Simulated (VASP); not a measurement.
# Y8H8C3 (a cell with a defect) in VASP: single point with LDA

Aim: the single point of Y8H8C3 (a cell with a defect) with LDA.

All numbers are computed with VASP 6.6.1; they aren't measurements. Logs are shortened: lines on timing, memory, paths and dates and some standing lists are left out, and cuts for length are marked.

### Step 1. The cell of the first run

The cell holds a defect, 19 atoms: a = 7.385 Å, b = 7.385 Å, c = 6.058 Å, α = 90.00°, β = 90.00°, γ = 120.00°.

### Step 2. Single point, LDA

INCAR

```
ALGO = Normal
EDIFF = 1E-6
ENCUT = 520
GGA = CA
ISIF = 2
ISMEAR = 1
LASPH = True
LCHARG = False
LREAL = Auto
LWAVE = False
NBANDS = 69
NELM = 80
PREC = Accurate
SIGMA = 0.15
```

KPOINTS

```
k-points
0
Gamma
  2 2 2
```

POSCAR

```
Y8H8C3
1.0
    7.3850851100     -0.0000012400      0.0000000000
   -3.6925436400      6.3956706900      0.0000000000
    0.0000000000      0.0000000000      6.0579089400
H Y C
8 8 3
Direct
    0.1631807948      0.3257080146      0.6179874998
    0.3259856465      0.1628475659      0.3812161957
    0.1631672481      0.8372133998      0.6179596024
    0.3336690478      0.6666971488      0.3908181888
    0.6669909124      0.3333221691      0.6083635519
    0.8375113823      0.1628329676      0.3812140497
    0.6746805235      0.8371906710      0.6179434252
    0.8374800344      0.6743374147      0.3812031549
    0.1754881220      0.3503288906      0.2339386435
    0.3506237922      0.1751644963      0.7652430972
    0.1754745156      0.8248661436      0.2339232917
    0.3336695651      0.6666735391      0.7754457927
    0.6670020929      0.3333334267      0.2237316562
    0.8251922105      0.1751409786      0.7652465638
    0.6500215552      0.8248570106      0.2339208156
    0.8251681085      0.6497024667      0.7652196568
    0.0003348862      0.5000293410     -0.0004067410
    0.5003499127      0.0000088529     -0.0004116932
    0.5003030726      0.4999945706     -0.0004116932
```

Potentials or basis: VASP PAW LDA potentials, release 64 (H, Y_sv, C).

Started as:

```bash
$ cat potpaw_LDA.64/H/POTCAR potpaw_LDA.64/Y_sv/POTCAR potpaw_LDA.64/C/POTCAR > POTCAR
$ mpirun -np 1 vasp_std > vasp.out
```

OUTCAR:

```text
EDIFF = 1E-6
   ENCUT = 520
   GGA = CA
   ISIF = 2
   ISMEAR = 1
   LASPH = True
   LREAL = Auto
   NELM = 80
   PREC = Accurate

 ion  position               nearest neighbor table
   1  0.163  0.326  0.618-   9 2.33  10 2.34  14 2.34  12 2.38
   2  0.326  0.163  0.381-  10 2.33   9 2.34  11 2.34  13 2.38
   3  0.163  0.837  0.618-  11 2.33  10 2.34  16 2.34  12 2.38
   4  0.334  0.667  0.391-  15 2.24   9 2.24  11 2.24  12 2.33
   5  0.667  0.333  0.608-  10 2.24  16 2.24  14 2.24  13 2.33
   6  0.838  0.163  0.381-  14 2.33   9 2.34  15 2.34  13 2.38
   7  0.675  0.837  0.618-  15 2.33  14 2.34  16 2.34  12 2.38
   8  0.837  0.674  0.381-  16 2.33  15 2.34  11 2.34  13 2.38
   9  0.175  0.350  0.234-   4 2.24   1 2.33   6 2.34   2 2.34  19 2.52  17 2.52  12 3.44  15 3.50
                            11 3.50  14 3.62  10 3.62  13 3.69  13 3.69  12 3.85  11 3.88  15 3.88
  10  0.351  0.175  0.765-   5 2.24   2 2.33   3 2.34   1 2.34  19 2.52  18 2.52  13 3.44  16 3.50
                            14 3.50  11 3.62   9 3.62  12 3.69  12 3.69  13 3.85  14 3.88  16 3.88
  11  0.175  0.825  0.234-   4 2.24   3 2.33   2 2.34   8 2.34  17 2.52  18 2.52  12 3.44   9 3.50
                            15 3.50  10 3.62  16 3.62  13 3.69  13 3.69  12 3.85  15 3.88   9 3.88
  12  0.334  0.667  0.775-   4 2.33   1 2.38   7 2.38   3 2.38  19 2.53  18 2.53  17 2.53  15 3.44
                             9 3.44  11 3.44  16 3.69  10 3.69  14 3.69  14 3.69  10 3.69  16 3.69
  13  0.667  0.333  0.224-   5 2.33   8 2.38   6 2.38   2 2.38  18 2.53  17 2.53  19 2.53  14 3.44
                            10 3.44  16 3.44  15 3.69   9 3.69  11 3.69  11 3.69   9 3.69  15 3.69
  14  0.825  0.175  0.765-   5 2.24   6 2.33   7 2.34   1 2.34  18 2.52  17 2.52  13 3.44  16 3.50
                            10 3.50  15 3.62   9 3.62  12 3.69  12 3.69  13 3.85  10 3.88  16 3.88
  15  0.650  0.825  0.234-   4 2.24   7 2.33   8 2.34   6 2.34  18 2.52  19 2.52  12 3.44   9 3.50
                            11 3.50  14 3.62  16 3.62  13 3.69  13 3.69  12 3.85  11 3.88   9 3.88
  16  0.825  0.650  0.765-   5 2.24   8 2.33   7 2.34   3 2.34  17 2.52  19 2.52  13 3.44  10 3.50
                            14 3.50  15 3.62  11 3.62  12 3.69  12 3.69  13 3.85  14 3.88  10 3.88
  17  0.000  0.500  1.000-  11 2.52   9 2.52  16 2.52  14 2.52  13 2.53  12 2.53
  18  0.500  0.000  1.000-  15 2.52  14 2.52  11 2.52  10 2.52  13 2.53  12 2.53
  19  0.500  0.500  1.000-   9 2.52  10 2.52  15 2.52  16 2.52  12 2.53  13 2.53

  LATTYP: Found a hexagonal cell.
 ALAT       =     7.3850851100
 C/A-ratio  =     0.8202896581

  Lattice vectors:

 A1 = (   7.3850851100,  -0.0000012400,   0.0000000000)
 A2 = (  -3.6925436400,   6.3956706900,   0.0000000000)
 A3 = (   0.0000000000,   0.0000000000,   6.0579089400)

Analysis of symmetry for initial positions (statically):
=====================================================================
 Subroutine PRICEL returns:
 Original cell was already a primitive cell.

 Routine SETGRP: Setting up the symmetry group for a
 hexagonal supercell.

 Subroutine GETGRP returns: Found  1 space group operations
 (whereof  1 operations were pure point group operations)
 out of a pool of 24 trial point group operations.

The static configuration has the point symmetry C_1 .

Analysis of symmetry for dynamics (positions and initial velocities):
=====================================================================
 Subroutine PRICEL returns:
 Original cell was already a primitive cell.

 Routine SETGRP: Setting up the symmetry group for a
 hexagonal supercell.

 Subroutine GETGRP returns: Found  1 space group operations
 (whereof  1 operations were pure point group operations)
 out of a pool of 24 trial point group operations.

The dynamic configuration has the point symmetry C_1 .

 Subroutine INISYM returns: Found  1 space group operations
 (whereof  1 operations are pure point group operations),
 and found     1 'primitive' translations

----------------------------------------------------------------------------------------

                                     Primitive cell

  volume of cell :     286.1306

  direct lattice vectors                    reciprocal lattice vectors
     7.385085110 -0.000001240  0.000000000     0.135408067  0.078177914  0.000000000
    -3.692543640  6.395670690  0.000000000     0.000000026  0.156355783  0.000000000
     0.000000000  0.000000000  6.057908940     0.000000000  0.000000000  0.165073462

  length of vectors
     7.385085110  7.385085112  6.057908940     0.156355783  0.156355783  0.165073462

  position of ions in fractional coordinates (direct lattice)
     0.163180795  0.325708015  0.617987500
     0.325985647  0.162847566  0.381216196
     0.163167248  0.837213400  0.617959602
[... 51 lines left out ...]
     0.000000013  0.078177891  0.000000000     0.000000000  0.500000000  0.000000000
     0.000000000  0.000000000  0.082536731     0.000000000  0.000000000  0.500000000

  Length of vectors
     0.078177891  0.078177891  0.082536731

  Shift w.r.t. Gamma in fractional coordinates (k-lattice)
     0.000000000  0.000000000  0.000000000

 Subroutine IBZKPT returns following result:
 ===========================================

 Found      8 irreducible k-points:

 Following reciprocal coordinates:
            Coordinates               Weight
  0.000000  0.000000  0.000000      1.000000
  0.500000  0.000000  0.000000      1.000000
 -0.000000  0.500000  0.000000      1.000000
  0.500000  0.500000  0.000000      1.000000
  0.000000  0.000000  0.500000      1.000000
  0.500000  0.000000  0.500000      1.000000
 -0.000000  0.500000  0.500000      1.000000
  0.500000  0.500000  0.500000      1.000000
   k-points           NKPTS =      8   k-points in BZ     NKDIM =      8   number of bands    NBANDS=     69
   number of dos      NEDOS =    301   number of ions     NIONS =     19
   total plane-waves  NPLWV = 150528
   dimension x,y,z NGX =    56 NGY =   56 NGZ =   48
   dimension x,y,z NGXF=   112 NGYF=  112 NGZF=   96
   ions per type =               8   8   3
   NGX,Y,Z   is equivalent  to a cutoff of  12.61, 12.61, 13.17 a.u.
   NGXF,Y,Z  is equivalent  to a cutoff of  25.21, 25.21, 26.35 a.u.
 SYSTEM =  unknown system
   PREC   = accura    normal or accurate (medium, high low for compatibility)
   ISTART =      0    job   : 0-new  1-cont  2-samecut
   ICHARG =      2    charge: 1-file 2-atom 10-const
   ISPIN  =      1    spin polarized calculation?
   LNONCOLLINEAR =      F non collinear calculations
   LSORBIT =      F    spin-orbit coupling
   LASPH  =      T    aspherical Exc in radial PAW
   ENCUT  =  520.0 eV  38.22 Ry    6.18 a.u.  13.73 13.73 11.26*2*pi/ulx,y,z
   NELM   =     80;   NELMIN=  2; NELMDL= -5     # of ELM steps
   EDIFF  = 0.1E-05   stopping-criterion for ELM
   LREAL  =      T    real-space projection
   EDIFFG = 0.1E-04   stopping-criterion for IOM
   NSW    =      0    number of steps for IOM
   IBRION =     -1    ionic relax: 0-MD 1-quasi-New 2-CG
   NFREE  =      0    steps in history (QN), initial steepest desc. (CG)
   ISIF   =      2    stress and relaxation
   ISYM   =      2    0-nonsym 1-usesym 2-fastsym
   POTIM  = 0.5000    time-step for ionic-motion
   TEBEG  =    0.0;   TEEND  =   0.0 temperature during run
   PSTRESS=    0.0 pullay stress
   NELECT =     108.0000    total number of electrons
   NUPDOWN=      -1.0000    fix difference up-down
   EMIN   =  10.00;   EMAX   =-10.00  energy-range for DOS
   EFERMI =   0.00;   METHOD = LEGACY
   ISMEAR =     1;   SIGMA  =   0.15  broadening in eV -4-tet -1-fermi 0-gaus
   EFERMI_NEDOS =   21; number of points for ismear=-14 and -15
   IALGO  =     38    algorithm
   IMIX   =      4    mixing-type and parameters
     AMIX     =   0.40;   BMIX     =  1.00
     AMIX_MAG =   1.60;   BMIX_MAG =  1.00
  volume/ion in A,a.u.               =      15.06       101.63
  Fermi-wavevector in a.u.,A,eV,Ry     =   1.183118  2.235768 19.044996  1.399768
  Thomas-Fermi vector in A             =   2.319359
   LORBIT       =      0    0 simple, 1 ext, 2 COOP (PROOUT), +10 PAW based schemes
   GGA     = CA    functional components
   LHFCALC =     F    Hartree Fock is set to
   AEXX    =    0.0000 exact exchange contribution
   IVDW    =     0    specifies the selected vdW correction
   LEPSILON=     F    determine dielectric tensor
   LRPA    =     F    only Hartree local field effects (RPA)
 non-spin polarized calculation
 Methfessel and Paxton  Order N= 1 SIGMA  =   0.15
  energy-cutoff  :      520.00
  volume of cell :      286.13
 maximum number of plane-waves:      7738
 NGX is ok and might be reduce to    56
   NGX = 27   NGY = 27   NGZ = 23

 number of electron     107.9999996 magnetization

 Free energy of the ion-electron system (eV)
  ---------------------------------------------------
  ext. energy  EPLUGINS =         0.00000000
  ---------------------------------------------------
  free energy    TOTEN  =      -125.02399203 eV

  energy without entropy =     -124.99390560  energy(sigma->0) =     -125.01396322

 E-fermi :   2.8722     XC(G=0): -10.1772

 val. band max:        2.8170521736   @ k =   0.0000   0.0000   0.5000
 cond. band min:       2.8881437842   @ k =   0.5000   0.5000   0.5000
 fundamental gap:      0.0710916106
 Fermi energy:         2.8722497889

 k-point     1 :       0.0000    0.0000    0.0000
  band No.  band energies     occupation
      1     -38.9765      2.00000
      2     -38.9444      2.00000
      3     -38.9355      2.00000
      4     -38.9354      2.00000
      5     -38.9211      2.00000
      6     -38.9210      2.00000
[... 541 lines left out ...]
     65       5.5895     -0.00000
     66       5.7511     -0.00000
 [bands above 66 left out]

------------------------ aborting loop because EDIFF is reached ----------------------------------------

  FORCE on cell =-STRESS in cart. coord.  units (eV):
  Direction    XX          YY          ZZ          XY          YZ          ZX
  --------------------------------------------------------------------------------------
  -------------------------------------------------------------------------------------
  Total      -12.3299457    -12.3262660    -13.7055768      0.0011042      0.0006242      0.0003077
  in kB      -69.0410595    -69.0204555    -76.7438536      0.0061829      0.0034949      0.0017231
  external PRESSURE =     -71.6017895 kB  Pullay stress =       0.0000000 kB

 VOLUME and BASIS-vectors are now :
 -----------------------------------------------------------------------------
  energy-cutoff  :      520.00
  volume of cell :      286.13
      direct lattice vectors                 reciprocal lattice vectors
     7.385085110 -0.000001240  0.000000000     0.135408067  0.078177914  0.000000000
    -3.692543640  6.395670690  0.000000000     0.000000026  0.156355783  0.000000000
     0.000000000  0.000000000  6.057908940     0.000000000  0.000000000  0.165073462

 POSITION                                       TOTAL-FORCE (eV/Angst)
 -----------------------------------------------------------------------------------
      0.00241      2.08312      3.74371        -0.000592      0.005281      0.004847
      1.80611      1.04152      2.30937         0.004529      0.002908     -0.005580
     -1.88644      5.35454      3.74354         0.004354     -0.003462      0.005316
      0.00237      4.26397      2.36754        -0.000646     -0.000097     -0.007489
      3.69498      2.13182      3.68541        -0.000480      0.000072      0.007357
      5.58382      1.04142      2.30936        -0.005747      0.002945     -0.005403
[... 11 lines left out ...]
      3.69509      0.00006      6.05541         0.003423      0.000171     -0.000142
      1.84853      3.19780      6.05541         0.004303      0.000429     -0.000408
 -----------------------------------------------------------------------------------
    total drift:                                0.011730      0.000330      0.001562

  FREE ENERGIE OF THE ION-ELECTRON SYSTEM (eV)
  ---------------------------------------------------
  free  energy   TOTEN  =      -125.0239920322 eV

  energy  without entropy=     -124.9939055992  energy(sigma->0) =     -125.01396322
```

Wall time 7 min (1 thread of Oxide Virtual Turin-like, shared host); peak memory 0.32 GiB.

What came out:

```
Free energy            : -125.0240 eV
Pressure               : -7.2 GPa
Largest force          : 0.028 eV/Å
Band gap on the k mesh : zero (bands 54 and 55 overlap by 0.50 eV)
```

Forces in eV/Å, atoms in the order of the input:
```
H   -0.001  0.005  0.005
H    0.005  0.003 -0.006
H    0.004 -0.003  0.005
H   -0.001  0.000 -0.007
H    0.000  0.000  0.007
H   -0.006  0.003 -0.005
H   -0.006 -0.003  0.006
H    0.000 -0.006 -0.005
Y   -0.001 -0.003  0.017
Y   -0.003 -0.001 -0.016
Y   -0.003  0.001  0.016
Y   -0.001  0.000 -0.028
Y   -0.001  0.001  0.028
Y    0.001  0.000 -0.016
Y    0.002  0.001  0.017
Y    0.000  0.002 -0.016
C    0.004  0.000  0.000
C    0.003  0.000  0.000
C    0.004  0.000  0.000
```

Levels at points of the mesh, in eV from the Fermi level:
| k point | band 50 | band 51 | band 52 | band 53 | band 54 | band 55 | band 56 | band 57 |
| --- | --- | --- | --- | --- | --- | --- | --- | --- |
| (0.00, 0.00, 0.00) | -0.97 | -0.97 | -0.72 | -0.55 | -0.55 | -0.26 | -0.22 | 1.51 |
| (0.50, 0.00, 0.00) | -1.18 | -1.15 | -0.93 | -0.39 | -0.09 | 0.02 | 0.53 | 0.99 |
| (0.00, 0.50, 0.00) | -1.18 | -1.15 | -0.93 | -0.39 | -0.09 | 0.02 | 0.53 | 0.99 |
| (0.50, 0.50, 0.00) | -1.18 | -1.15 | -0.93 | -0.39 | -0.09 | 0.02 | 0.53 | 0.99 |
| (0.00, 0.00, 0.50) | -0.99 | -0.99 | -0.85 | -0.06 | 0.24 | 0.40 | 0.40 | 0.41 |
| (0.50, 0.00, 0.50) | -1.28 | -1.18 | -0.95 | -0.41 | 0.02 | 0.36 | 0.70 | 0.77 |
| (0.00, 0.50, 0.50) | -1.28 | -1.18 | -0.95 | -0.41 | 0.02 | 0.36 | 0.70 | 0.77 |
| (0.50, 0.50, 0.50) | -1.28 | -1.18 | -0.95 | -0.41 | 0.02 | 0.36 | 0.70 | 0.77 |

Caveat: the k points lie up to 0.52 Å⁻¹ apart.

The gap in the log of VASP goes by the Fermi energy; the results here count the filled bands.